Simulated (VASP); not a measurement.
# RbVF3 (Pm-3m) in VASP: single point with PBEsol+U

Aim: the single point of RbVF3 with PBEsol+U.

Program: VASP 6.6.1. These are calculated values, not measurements. Logs are shortened: lines on timing, memory, paths and dates and some standing lists are left out, and cuts for length are marked.

## 1. The cell of the first run

The structure is cubic, space group Pm-3m (No. 221). Conventional cell: a = 4.182 Å, b = 4.182 Å, c = 4.182 Å, α = 90.00°, β = 90.00°, γ = 90.00°. Rb (site symmetry m-3m) has 12 F at 2.96 Å and 8 V at 3.62 Å within 3.9 Å. Within 2.8 Å of V (site symmetry m-3m) lie 6 F at 2.09 Å. Within 2.8 Å of F (site symmetry 4/mmm) lie 2 V at 2.09 Å.

## 2. Single point, PBEsol+U

Input file INCAR:

```
SYSTEM = RbVF3
  PREC = Accurate
  ENCUT = 520
  EDIFF = 1E-6
  ISMEAR = 0
  SIGMA = 0.05
  LREAL = .FALSE.
  LASPH = .TRUE.
  NELM = 150
  ALGO = Normal
  ISIF = 2
  LWAVE = .FALSE.
  LCHARG = .FALSE.
  LMAXMIX = 4
  LDAU = .TRUE.
  LDAUTYPE = 1
  LDAUL = -1 2 -1
  LDAUU = 0 4 0
  LDAUJ = 0 0.9 0
  LDAUPRINT = 1
  GGA = PS
  NBANDS = 30
```

Input file KPOINTS:

```
regular mesh
0
G
  5 5 5
  0 0 0
```

Input file POSCAR:

```
RbVF3
1.0
    4.1819996800      0.0000000000      0.0000000000
    0.0000000000      4.1819996800      0.0000000000
    0.0000000000      0.0000000000      4.1819996800
Rb V F
1 1 3
Direct
    0.0000000000      0.0000000000      0.0000000000
    0.5000000000      0.5000000000      0.5000000000
    0.5000000000      0.5000000000      0.0000000000
    0.0000000000      0.5000000000      0.5000000000
    0.5000000000      0.0000000000      0.5000000000
```

Potentials or basis: VASP PAW PBE potentials, release 64 (Rb_sv, V_sv, F).

Run with:

```
cat potpaw_PBE.64/Rb_sv/POTCAR potpaw_PBE.64/V_sv/POTCAR potpaw_PBE.64/F/POTCAR > POTCAR
mpirun -np 1 vasp_std > vasp.out
```

OUTCAR:

```text
SYSTEM = RbVF3
   PREC = Accurate
   ENCUT = 520
   EDIFF = 1E-6
   ISMEAR = 0
   LREAL = .FALSE.
   LASPH = .TRUE.
   NELM = 150
   ISIF = 2
   GGA = PS

 ion  position               nearest neighbor table
   1  0.000  0.000  0.000-   3 2.96   4 2.96   5 2.96   4 2.96   5 2.96   3 2.96   4 2.96   4 2.96
                             3 2.96   5 2.96   5 2.96   3 2.96   2 3.62   2 3.62   2 3.62   2 3.62
   2  0.500  0.500  0.500-   3 2.09   4 2.09   5 2.09   3 2.09   5 2.09   4 2.09   1 3.62   1 3.62
                             1 3.62   1 3.62   1 3.62   1 3.62   1 3.62   1 3.62
   3  0.500  0.500  0.000-   2 2.09   2 2.09   1 2.96   1 2.96   1 2.96   1 2.96
   4  0.000  0.500  0.500-   2 2.09   2 2.09   1 2.96   1 2.96   1 2.96   1 2.96
   5  0.500  0.000  0.500-   2 2.09   2 2.09   1 2.96   1 2.96   1 2.96   1 2.96

  LATTYP: Found a simple cubic cell.
 ALAT       =     4.1819996800

  Lattice vectors:

 A1 = (   4.1819996800,   0.0000000000,   0.0000000000)
 A2 = (   0.0000000000,   4.1819996800,   0.0000000000)
 A3 = (   0.0000000000,   0.0000000000,   4.1819996800)

Analysis of symmetry for initial positions (statically):
=====================================================================
 Subroutine PRICEL returns:
 Original cell was already a primitive cell.

 Routine SETGRP: Setting up the symmetry group for a
 simple cubic supercell.

 Subroutine GETGRP returns: Found 48 space group operations
 (whereof 48 operations were pure point group operations)
 out of a pool of 48 trial point group operations.

The static configuration has the point symmetry O_h .

Analysis of symmetry for dynamics (positions and initial velocities):
=====================================================================
 Subroutine PRICEL returns:
 Original cell was already a primitive cell.

 Routine SETGRP: Setting up the symmetry group for a
 simple cubic supercell.

[... 146 lines left out ...]
  0.0000 -0.0000  0.0878 -0.0000  0.0000
  0.0000  0.0000 -0.0000  0.4551  0.0000
  0.0000 -0.0000  0.0000  0.0000  0.0878

spin component  2

  0.4551 -0.0000  0.0000  0.0000  0.0000
 -0.0000  0.4551 -0.0000  0.0000 -0.0000
  0.0000 -0.0000  0.0878 -0.0000  0.0000
  0.0000  0.0000 -0.0000  0.4551  0.0000
  0.0000 -0.0000  0.0000  0.0000  0.0878

 occupancies and eigenvectors

  o =  0.0878  v =  0.0000 -0.0000 -0.0037 -0.0000 -1.0000  0.0000  0.0000  0.0000  0.0000  0.0000      0.0000  0.0000  0.0000  0.0000  0.0000  0.0000  0.0000  0.0000  0.0000  0.0000
  o =  0.0878  v =  0.0000  0.0000  0.0000  0.0000  0.0000  0.0000 -0.0000 -0.0037 -0.0000 -1.0000      0.0000  0.0000  0.0000  0.0000  0.0000  0.0000  0.0000  0.0000  0.0000  0.0000
  o =  0.0878  v =  0.0000  0.0000  0.0000  0.0000  0.0000  0.0000 -0.0000  1.0000  0.0000 -0.0037      0.0000  0.0000  0.0000  0.0000  0.0000  0.0000  0.0000  0.0000  0.0000  0.0000
  o =  0.0878  v =  0.0000 -0.0000  1.0000  0.0000 -0.0037  0.0000  0.0000  0.0000  0.0000  0.0000      0.0000  0.0000  0.0000  0.0000  0.0000  0.0000  0.0000  0.0000  0.0000  0.0000
  o =  0.4551  v =  0.0000  0.0000  0.0000  0.0000  0.0000  1.0000  0.0000  0.0000  0.0000  0.0000      0.0000  0.0000  0.0000  0.0000  0.0000  0.0000  0.0000  0.0000  0.0000  0.0000
  o =  0.4551  v =  1.0000  0.0000  0.0000  0.0000  0.0000  0.0000  0.0000  0.0000  0.0000  0.0000      0.0000  0.0000  0.0000  0.0000  0.0000  0.0000  0.0000  0.0000  0.0000  0.0000
  o =  0.4551  v =  0.0000 -0.8990 -0.0000  0.4379  0.0000  0.0000  0.0000  0.0000  0.0000  0.0000      0.0000  0.0000  0.0000  0.0000  0.0000  0.0000  0.0000  0.0000  0.0000  0.0000
  o =  0.4551  v =  0.0000  0.0000  0.0000  0.0000  0.0000  0.0000 -0.8990 -0.0000  0.4379  0.0000      0.0000  0.0000  0.0000  0.0000  0.0000  0.0000  0.0000  0.0000  0.0000  0.0000
  o =  0.4551  v =  0.0000  0.0000  0.0000  0.0000  0.0000  0.0000 -0.4379 -0.0000 -0.8990  0.0000      0.0000  0.0000  0.0000  0.0000  0.0000  0.0000  0.0000  0.0000  0.0000  0.0000
  o =  0.4551  v =  0.0000 -0.4379 -0.0000 -0.8990  0.0000  0.0000  0.0000  0.0000  0.0000  0.0000      0.0000  0.0000  0.0000  0.0000  0.0000  0.0000  0.0000  0.0000  0.0000  0.0000

 number of electron      42.9999988 magnetization

 Free energy of the ion-electron system (eV)
  ---------------------------------------------------
  ext. energy  EPLUGINS =         0.00000000
  ---------------------------------------------------
  free energy    TOTEN  =       -25.21354714 eV

  energy without entropy =      -25.20615270  energy(sigma->0) =      -25.20984992

 E-fermi :   5.0310     XC(G=0): -10.1386

 val. band max:        4.9953808273   @ k =   0.4000   0.0000   0.0000
 cond. band min:       5.1270249966   @ k =   0.4000   0.2000   0.2000
 fundamental gap:      0.1316441693
 Fermi energy:         5.0310261032

 k-point     1 :       0.0000    0.0000    0.0000
  band No.  band energies     occupation
      1     -59.9455      2.00000
      2     -33.9625      2.00000
      3     -33.9625      2.00000
      4     -33.9625      2.00000
      5     -23.3149      2.00000
      6     -20.9573      2.00000
[... 319 lines left out ...]
     29      12.1005      0.00000
     30      12.3839      0.00000

------------------------ aborting loop because EDIFF is reached ----------------------------------------

  FORCE on cell =-STRESS in cart. coord.  units (eV):
  Direction    XX          YY          ZZ          XY          YZ          ZX
  --------------------------------------------------------------------------------------
  -------------------------------------------------------------------------------------
  Total       -1.6337591     -1.6337591     -1.6337591      0.0000000      0.0000000     -0.0000000
  in kB      -35.7887567    -35.7887567    -35.7887567      0.0000000      0.0000000     -0.0000000
  external PRESSURE =     -35.7887567 kB  Pullay stress =       0.0000000 kB

 VOLUME and BASIS-vectors are now :
 -----------------------------------------------------------------------------
  energy-cutoff  :      520.00
  volume of cell :       73.14
      direct lattice vectors                 reciprocal lattice vectors
     4.181999680  0.000000000  0.000000000     0.239120057  0.000000000  0.000000000
     0.000000000  4.181999680  0.000000000     0.000000000  0.239120057  0.000000000
     0.000000000  0.000000000  4.181999680     0.000000000  0.000000000  0.239120057

 POSITION                                       TOTAL-FORCE (eV/Angst)
 -----------------------------------------------------------------------------------
      0.00000      0.00000      0.00000         0.000000      0.000000      0.000000
      2.09100      2.09100      2.09100         0.000000      0.000000      0.000000
      2.09100      2.09100      0.00000         0.000000      0.000000      0.000000
      0.00000      2.09100      2.09100         0.000000      0.000000      0.000000
      2.09100      0.00000      2.09100         0.000000      0.000000      0.000000
 -----------------------------------------------------------------------------------
    total drift:                                0.000000     -0.000000     -0.000000

  FREE ENERGIE OF THE ION-ELECTRON SYSTEM (eV)
  ---------------------------------------------------
  free  energy   TOTEN  =       -25.2135471351 eV

  energy  without entropy=      -25.2061526980  energy(sigma->0) =      -25.20984992
```

stdout:

```text
POSCAR found type information on POSCAR RbV F
 POSCAR found :  3 types and       5 ions
 scaLAPACK will be used
 -----------------------------------------------------------------------------
|                                                                             |
|                                                                             |
|     You enforced a specific xc type in the INCAR file but a different       |
|     I HOPE YOU KNOW WHAT YOU ARE DOING!                                     |
|                                                                             |
 -----------------------------------------------------------------------------

 LDA part: xc-table for (Slater+PW92), standard interpolation
 POSCAR, INCAR and KPOINTS ok, starting setup
 FFT: planning ... GRIDC
 FFT: planning ... GRID_SOFT
 FFT: planning ... GRID
 WAVECAR not read
 entering main loop
```

Wall time 9.8 s (1 thread of Intel Xeon 6975P-C (Granite Rapids), shared host); peak memory 0.18 GiB.

Results:

- Free energy: -25.2135 eV
- Pressure: -3.6 GPa
- Band gap on the k mesh: zero (an odd number of electrons rules out a gap without spin polarisation)

Eigenvalues of the final occupation matrices:
| site | spin | trace | eigenvalues |
| --- | --- | --- | --- |
| site 2 d | 1 | 1.54 | 0.09 0.09 0.46 0.46 0.46 |
| site 2 d | 2 | 1.54 | 0.09 0.09 0.46 0.46 0.46 |

Caveat: the cell stands under tension; the PAW data sets were made with another functional, which shifts forces and pressure a little; an odd number of electrons without spin polarisation forces a metal; a magnetic or distorted state may lie lower; the run has no spin polarisation; U without spin polarisation on a metal has little footing.
